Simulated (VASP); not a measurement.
# BaAlSiH (P3m1) in VASP: further runs

BaAlSiH is run at these levels: r2SCAN; tasks: single point.

Program: VASP 6.6.1. These are calculated values, not measurements. Logs are shortened: lines on timing, memory, paths and dates and some standing lists are left out, and cuts for length are marked.

### Step 1. The cell of the first run

It takes space group P3m1 (No. 156, trigonal). Conventional cell: a = 4.339 Å, b = 4.339 Å, c = 5.236 Å, α = 90.00°, β = 90.00°, γ = 120.00°. Ba (site symmetry 3m) has 3 H at 2.60 Å and 3 Si at 3.47 Å and 3 Al at 3.48 Å within 3.5 Å. Al (site symmetry 3m) has 1 H at 1.72 Å within 2.3 Å. Within 3.5 Å of Si (site symmetry 3m) lie 3 Al at 2.54 Å and 3 H at 3.29 Å and 3 Ba at 3.47 Å. H (site symmetry 3m) has 1 Al at 1.72 Å within 2.3 Å.

### Step 2. Single point, r2SCAN (in-plane strain +0.005, then relaxed in part)

POSCAR

```
BaAlSiH
1.0
    4.3394476549      0.0000000000      0.0000000000
   -2.1697238275      3.7580719076      0.0000000000
    0.0000000000      0.0000000000      5.2360353902
Ba Al Si H
1 1 1 1
Direct
    0.0000000000      0.0000000000      0.0015843911
    0.6666666667      0.3333333333      0.4637813149
    0.3333333333      0.6666666667      0.5431003144
    0.6666666667      0.3333333333      0.1344349797
```

INCAR.step1

```
SYSTEM = BaAlSiH
  PREC = Accurate
  ENCUT = 550
  ISMEAR = 0
  SIGMA = 0.01
  LREAL = .FALSE.
  LASPH = .TRUE.
  NELM = 120
  NBANDS = 17
  GGA = PE
  ALGO = Normal
  EDIFF = 1E-5
  LWAVE = .TRUE.
  LCHARG = .FALSE.
  GGA_COMPAT = .FALSE.
```

INCAR.step2

```
SYSTEM = BaAlSiH
  PREC = Accurate
  ENCUT = 550
  EDIFF = 1E-6
  ISMEAR = 0
  SIGMA = 0.01
  LREAL = .FALSE.
  LASPH = .TRUE.
  NELM = 120
  ALGO = Normal
  ISIF = 2
  LWAVE = .FALSE.
  LCHARG = .TRUE.
  METAGGA = R2SCAN
  LMIXTAU = .TRUE.
  LELF = .TRUE.
  LVHAR = .TRUE.
  NBANDS = 17
  ISTART = 1
  GGA_COMPAT = .FALSE.
```

KPOINTS

```
Automatic mesh
0
G
  6 6 4
  0 0 0
```

Potentials or basis: VASP PAW PBE potentials, release 64 (Ba_sv, Al, Si, H).

Command:

```sh
cat potpaw_PBE.64/Ba_sv/POTCAR potpaw_PBE.64/Al/POTCAR potpaw_PBE.64/Si/POTCAR potpaw_PBE.64/H/POTCAR > POTCAR
cp INCAR.step1 INCAR
mpirun -np 1 vasp_std > vasp.out
cp INCAR.step2 INCAR
mpirun -np 1 vasp_std > vasp.out
```

OUTCAR:

```text
SYSTEM = BaAlSiH
   PREC = Accurate
   ENCUT = 550
   EDIFF = 1E-6
   ISMEAR = 0
   LREAL = .FALSE.
   LASPH = .TRUE.
   NELM = 120
   ISIF = 2
   METAGGA = R2SCAN
   ISTART = 1

 ion  position               nearest neighbor table
   1  0.000  0.000  0.002-   4 2.60   4 2.60   4 2.60   3 3.47   3 3.47   3 3.47   2 3.48   2 3.48
                             2 3.48   2 3.77   2 3.77   2 3.77   3 3.78   3 3.78   3 3.78
   2  0.667  0.333  0.464-   4 1.72   3 2.54   3 2.54   3 2.54   1 3.48   1 3.48   1 3.48   1 3.77
                             1 3.77   1 3.77
   3  0.333  0.667  0.543-   2 2.54   2 2.54   2 2.54   1 3.47   1 3.47   1 3.47   1 3.78   1 3.78
                             1 3.78
   4  0.667  0.333  0.134-   2 1.72   1 2.60   1 2.60   1 2.60

  LATTYP: Found a hexagonal cell.
 ALAT       =     4.3394476549
 C/A-ratio  =     1.2066133311

  Lattice vectors:

 A1 = (   4.3394476549,   0.0000000000,   0.0000000000)
 A2 = (  -2.1697238275,   3.7580719076,   0.0000000000)
 A3 = (   0.0000000000,   0.0000000000,   5.2360353902)

Analysis of symmetry for initial positions (statically):
=====================================================================
 Subroutine PRICEL returns:
 Original cell was already a primitive cell.

 Routine SETGRP: Setting up the symmetry group for a
 hexagonal supercell.

 Subroutine GETGRP returns: Found  6 space group operations
 (whereof  6 operations were pure point group operations)
 out of a pool of 24 trial point group operations.

The static configuration has the point symmetry C_3v.

Analysis of symmetry for dynamics (positions and initial velocities):
=====================================================================
 Subroutine PRICEL returns:
 Original cell was already a primitive cell.

 Routine SETGRP: Setting up the symmetry group for a
 hexagonal supercell.

 Subroutine GETGRP returns: Found  6 space group operations
 (whereof  6 operations were pure point group operations)
 out of a pool of 24 trial point group operations.

The dynamic configuration has the point symmetry C_3v.

 Subroutine INISYM returns: Found  6 space group operations
 (whereof  6 operations are pure point group operations),
 and found     1 'primitive' translations

----------------------------------------------------------------------------------------

                                     Primitive cell

  volume of cell :      85.3890

  direct lattice vectors                    reciprocal lattice vectors
     4.339447655  0.000000000  0.000000000     0.230444075  0.133046949  0.000000000
    -2.169723827  3.758071908  0.000000000     0.000000000  0.266093897  0.000000000
     0.000000000  0.000000000  5.236035390     0.000000000  0.000000000  0.190984194

  length of vectors
     4.339447655  4.339447655  5.236035390     0.266093897  0.266093897  0.190984194

  position of ions in fractional coordinates (direct lattice)
     0.000000000  0.000000000  0.001584391
     0.666666667  0.333333333  0.463781315
     0.333333333  0.666666667  0.543100314
     0.666666667  0.333333333  0.134434980

  ion indices of the primitive-cell ions
   primitive index   ion index
                 1           1
                 2           2
                 3           3
                 4           4

----------------------------------------------------------------------------------------

 KPOINTS: Automatic mesh

Automatic generation of k-mesh.
 Grid dimensions read from file:
 generate k-points for:    6    6    4

 Generating k-lattice:

  Cartesian coordinates                     Fractional coordinates (reciprocal lattice)
     0.038407346  0.022174491  0.000000000     0.166666667  0.000000000  0.000000000
     0.000000000  0.044348983  0.000000000     0.000000000  0.166666667  0.000000000
     0.000000000  0.000000000  0.047746049     0.000000000  0.000000000  0.250000000

  Length of vectors
     0.044348983  0.044348983  0.047746049

  Shift w.r.t. Gamma in fractional coordinates (k-lattice)
     0.000000000  0.000000000  0.000000000

 Subroutine IBZKPT returns following result:
 ===========================================

 Found     24 irreducible k-points:

 Following reciprocal coordinates:
            Coordinates               Weight
  0.000000  0.000000  0.000000      1.000000
  0.166667  0.000000  0.000000      6.000000
  0.333333  0.000000  0.000000      6.000000
  0.500000  0.000000  0.000000      3.000000
  0.166667  0.166667  0.000000      6.000000
  0.333333  0.166667  0.000000     12.000000
[... 16 lines left out ...]
  0.333333  0.166667  0.500000     12.000000
  0.333333  0.333333  0.500000      2.000000
   k-points           NKPTS =     24   k-points in BZ     NKDIM =     24   number of bands    NBANDS=     17
   number of dos      NEDOS =    301   number of ions     NIONS =      4
   total plane-waves  NPLWV =  51840
   dimension x,y,z NGX =    36 NGY =   36 NGZ =   40
   dimension x,y,z NGXF=    72 NGYF=   72 NGZF=   80
   ions per type =               1   1   1   1
   NGX,Y,Z   is equivalent  to a cutoff of  13.79, 13.79, 12.70 a.u.
   NGXF,Y,Z  is equivalent  to a cutoff of  27.58, 27.58, 25.40 a.u.
 SYSTEM =  BaAlSiH
   PREC   = accura    normal or accurate (medium, high low for compatibility)
   ISTART =      1    job   : 0-new  1-cont  2-samecut
   ICHARG =      0    charge: 1-file 2-atom 10-const
   ISPIN  =      1    spin polarized calculation?
   LNONCOLLINEAR =      F non collinear calculations
   LSORBIT =      F    spin-orbit coupling
   LASPH  =      T    aspherical Exc in radial PAW
   ENCUT  =  550.0 eV  40.42 Ry    6.36 a.u.   8.30  8.30 10.01*2*pi/ulx,y,z
   NELM   =    120;   NELMIN=  2; NELMDL=  0     # of ELM steps
   EDIFF  = 0.1E-05   stopping-criterion for ELM
   LREAL  =      F    real-space projection
   EDIFFG = 0.1E-04   stopping-criterion for IOM
   NSW    =      0    number of steps for IOM
   IBRION =     -1    ionic relax: 0-MD 1-quasi-New 2-CG
   NFREE  =      0    steps in history (QN), initial steepest desc. (CG)
   ISIF   =      2    stress and relaxation
   ISYM   =      2    0-nonsym 1-usesym 2-fastsym
   POTIM  = 0.5000    time-step for ionic-motion
   TEBEG  =    0.0;   TEEND  =   0.0 temperature during run
   PSTRESS=    0.0 pullay stress
   NELECT =      18.0000    total number of electrons
   NUPDOWN=      -1.0000    fix difference up-down
   EMIN   =  10.00;   EMAX   =-10.00  energy-range for DOS
   EFERMI =   0.00;   METHOD = LEGACY
   ISMEAR =     0;   SIGMA  =   0.01  broadening in eV -4-tet -1-fermi 0-gaus
   EFERMI_NEDOS =   21; number of points for ismear=-14 and -15
   IALGO  =     38    algorithm
   IMIX   =      4    mixing-type and parameters
     AMIX     =   0.40;   BMIX     =  1.00
     AMIX_MAG =   1.60;   BMIX_MAG =  1.00
  volume/ion in A,a.u.               =      21.35       144.06
  Fermi-wavevector in a.u.,A,eV,Ry     =   0.974313  1.841184 12.915806  0.949285
  Thomas-Fermi vector in A             =   2.104762
   LORBIT       =      0    0 simple, 1 ext, 2 COOP (PROOUT), +10 PAW based schemes
   METAGGA = R2SCAN    functional components
   LHFCALC =     F    Hartree Fock is set to
   AEXX    =    0.0000 exact exchange contribution
   IVDW    =     0    specifies the selected vdW correction
   LEPSILON=     F    determine dielectric tensor
   LRPA    =     F    only Hartree local field effects (RPA)
 non-spin polarized calculation
 Gauss-broadening in eV      SIGMA  =   0.01
  energy-cutoff  :      550.00
  volume of cell :       85.39
 maximum number of plane-waves:      2538
 NGX is ok and might be reduce to    36
   NGX = 17   NGY = 17   NGZ = 21

 number of electron      18.0000000 magnetization

 Free energy of the ion-electron system (eV)
  ---------------------------------------------------
  ext. energy  EPLUGINS =         0.00000000
  ---------------------------------------------------
  free energy    TOTEN  =       -47.48607374 eV

  energy without entropy =      -47.48607374  energy(sigma->0) =      -47.48607374

 E-fermi :   3.7209     XC(G=0):  -9.5504

 val. band max:        3.6030414001   @ k =   0.0000   0.0000   0.5000
 cond. band min:       4.5509438549   @ k =   0.5000   0.0000   0.0000
 fundamental gap:      0.9479024548
 Fermi energy:         3.7208831493

 k-point     1 :       0.0000    0.0000    0.0000
  band No.  band energies     occupation
      1     -24.6346      2.00000
      2      -9.5943      2.00000
      3      -9.2353      2.00000
      4      -9.2353      2.00000
      5      -5.4678      2.00000
      6      -0.7014      2.00000
[... 9 lines left out ...]
     16       8.4849      0.00000
     17       8.5353      0.00000

 k-point     2 :       0.1667    0.0000    0.0000
  band No.  band energies     occupation
      1     -24.6224      2.00000
      2      -9.5639      2.00000
      3      -9.4273      2.00000
      4      -9.2676      2.00000
      5      -5.1197      2.00000
      6      -0.8728      2.00000
[... 9 lines left out ...]
     16       9.0904      0.00000
     17       9.1958      0.00000

 k-point     3 :       0.3333    0.0000    0.0000
  band No.  band energies     occupation
      1     -24.5979      2.00000
      2      -9.7777      2.00000
      3      -9.4856      2.00000
      4      -9.3309      2.00000
      5      -4.2528      2.00000
      6      -1.5802      2.00000
[... 9 lines left out ...]
     16      10.8777      0.00000
     17      11.1615      0.00000

 k-point     4 :       0.5000    0.0000    0.0000
  band No.  band energies     occupation
      1     -24.5855      2.00000
      2      -9.9300      2.00000
      3      -9.4509      2.00000
      4      -9.3619      2.00000
      5      -3.4424      2.00000
      6      -2.3961      2.00000
[... 9 lines left out ...]
     16      12.1332      0.00000
     17      12.6140      0.00000
[... 343 lines left out ...]
      1     -24.6014      2.00000
      2      -9.6788      2.00000
      3      -9.6030      2.00000
      4      -9.3380      2.00000
      5      -4.2506      2.00000
      6      -1.3193      2.00000
[... 9 lines left out ...]
     16      10.3249      0.00000
     17      10.8550      0.00000

 k-point    23 :       0.3333    0.1667    0.5000
  band No.  band energies     occupation
      1     -24.5832      2.00000
      2      -9.7971      2.00000
      3      -9.5596      2.00000
      4      -9.4383      2.00000
      5      -3.7959      2.00000
      6      -1.8740      2.00000
[... 9 lines left out ...]
     16      10.2286      0.00000
     17      10.5432      0.00000

 k-point    24 :       0.3333    0.3333    0.5000
  band No.  band energies     occupation
      1     -24.5772      2.00000
      2      -9.7356      2.00000
      3      -9.6000      2.00000
      4      -9.5274      2.00000
      5      -3.3796      2.00000
      6      -2.4490      2.00000
[... 9 lines left out ...]
     16       9.3530      0.00000
     17       9.9073      0.00000

------------------------ aborting loop because EDIFF is reached ----------------------------------------

  FORCE on cell =-STRESS in cart. coord.  units (eV):
  Direction    XX          YY          ZZ          XY          YZ          ZX
  --------------------------------------------------------------------------------------
  -------------------------------------------------------------------------------------
  Total       -0.1995844     -0.1995844      0.1770599      0.0000000     -0.0000000      0.0000000
  in kB       -3.7448550     -3.7448550      3.3222214      0.0000000     -0.0000000      0.0000000
  external PRESSURE =      -1.3891629 kB  Pullay stress =       0.0000000 kB

 VOLUME and BASIS-vectors are now :
 -----------------------------------------------------------------------------
  energy-cutoff  :      550.00
  volume of cell :       85.39
      direct lattice vectors                 reciprocal lattice vectors
     4.339447655  0.000000000  0.000000000     0.230444075  0.133046949  0.000000000
    -2.169723827  3.758071908  0.000000000     0.000000000  0.266093897  0.000000000
     0.000000000  0.000000000  5.236035390     0.000000000  0.000000000  0.190984194

 POSITION                                       TOTAL-FORCE (eV/Angst)
 -----------------------------------------------------------------------------------
      0.00000      0.00000      0.00830        -0.000000      0.000000     -0.004301
      2.16972      1.25269      2.42838        -0.000000      0.000000      0.007457
     -0.00000      2.50538      2.84369         0.000000     -0.000000     -0.030508
      2.16972      1.25269      0.70391        -0.000000      0.000000      0.027352
 -----------------------------------------------------------------------------------
    total drift:                               -0.000000      0.000000      0.004495

  FREE ENERGIE OF THE ION-ELECTRON SYSTEM (eV)
  ---------------------------------------------------
  free  energy   TOTEN  =       -47.4860737399 eV

  energy  without entropy=      -47.4860737399  energy(sigma->0) =      -47.48607374
```

Run time: 2.6 min. Hardware: 1 thread of Intel Xeon (Emerald Rapids), shared host; peak memory 0.26 GiB.

Results:

- Free energy: -47.4861 eV
- Pressure: -0.1 GPa
- Largest force: 0.031 eV/Å
- Band gap on the k mesh: 0.95 eV (least direct gap 1.43 eV)

Forces in eV/Å, atoms in the order of the input:
```
Ba   0.000  0.000 -0.004
Al   0.000  0.000  0.007
Si   0.000  0.000 -0.031
H    0.000  0.000  0.027
```

Stress tensor (GPa, compression positive):
```
-0.37  0.00  0.00
 0.00 -0.37  0.00
 0.00  0.00  0.33
```

Caveat: the cell differs from its parent crystal (in-plane strain +0.005, then relaxed in part); the PAW data sets were made with another functional, which shifts forces and pressure a little; spin-orbit coupling is left out, which moves the levels of the heavy elements. A k mesh can miss the band edges.

### Step 3. Single point, r2SCAN (in-plane strain +0.005)

POSCAR

```
BaAlSiH
1.0
    4.3394476549      0.0000000000      0.0000000000
   -2.1697238275      3.7580719076      0.0000000000
    0.0000000000      0.0000000000      5.2428172116
Ba Al Si H
1 1 1 1
Direct
    0.0000000000      0.0000000000      0.0012868879
    0.6666666667      0.3333333333      0.4632894454
    0.3333333333      0.6666666667      0.5433182445
    0.6666666667      0.3333333333      0.1350064223
```

INCAR.step1

```
SYSTEM = BaAlSiH
PREC = Accurate
ENCUT = 550
ISMEAR = 0
SIGMA = 0.01
LREAL = .False.
LASPH = .True.
NELM = 120
NBANDS = 17
GGA = PE
ALGO = Normal
EDIFF = 1E-5
LWAVE = .True.
LCHARG = .False.
GGA_COMPAT = .False.
```

INCAR.step2

```
SYSTEM = BaAlSiH
PREC = Accurate
ENCUT = 550
EDIFF = 1E-6
ISMEAR = 0
SIGMA = 0.01
LREAL = .False.
LASPH = .True.
NELM = 120
ALGO = Normal
ISIF = 2
LWAVE = .False.
LCHARG = .False.
METAGGA = R2SCAN
LMIXTAU = .True.
NBANDS = 17
ISTART = 1
GGA_COMPAT = .False.
```

KPOINTS

```
regular mesh
0
Gamma
  6 6 4
  0 0 0
```

Potentials or basis: VASP PAW PBE potentials, release 64 (Ba_sv, Al, Si, H).

Command:

```sh
cat potpaw_PBE.64/Ba_sv/POTCAR potpaw_PBE.64/Al/POTCAR potpaw_PBE.64/Si/POTCAR potpaw_PBE.64/H/POTCAR > POTCAR
cp INCAR.step1 INCAR
mpirun -np 1 vasp_std > vasp.out
cp INCAR.step2 INCAR
mpirun -np 1 vasp_std > vasp.out
```

Run time: 2.4 min. Hardware: 1 thread of Intel Xeon 8481C, shared host; peak memory 0.26 GiB.

It converged, with:

```
Free energy            : -47.4863 eV
Pressure               : -0.2 GPa
Largest force          : 0.035 eV/Å
Band gap on the k mesh : 0.95 eV (least direct gap 1.43 eV)
```

Forces in eV/Å, atoms in the order of the input:
```
Ba   0.000  0.000 -0.004
Al   0.000  0.000  0.032
Si   0.000  0.000 -0.035
H    0.000  0.000  0.007
```

Stress tensor (GPa, compression positive):
```
-0.41  0.00  0.00
 0.00 -0.41  0.00
 0.00  0.00  0.29
```

Levels at points of the mesh, in eV from the valence-band top:
| k point | band 6 | band 7 | band 8 | band 9 | band 10 | band 11 | band 12 | band 13 |
| --- | --- | --- | --- | --- | --- | --- | --- | --- |
| (0.00, 0.00, 0.00) | -4.31 | -0.70 | -0.45 | -0.45 | 1.67 | 3.45 | 3.45 | 4.53 |
| (0.50, 0.00, 0.00) | -6.00 | -3.18 | -1.16 | -0.48 | 0.95 | 2.80 | 3.31 | 3.90 |
| (0.00, 0.00, 0.50) | -5.34 | -0.11 | -0.11 | 0.00 | 2.12 | 2.12 | 2.23 | 2.94 |
| (0.50, 0.00, 0.50) | -5.41 | -3.36 | -1.62 | -0.75 | 1.92 | 3.79 | 4.41 | 5.76 |

Caveat: the cell differs from its parent crystal (in-plane strain +0.005); the PAW data sets were made with another functional, which shifts forces and pressure a little; spin-orbit coupling is left out, which moves the levels of the heavy elements. A k mesh can miss the band edges.

(Part 1 of 2 ends here.)
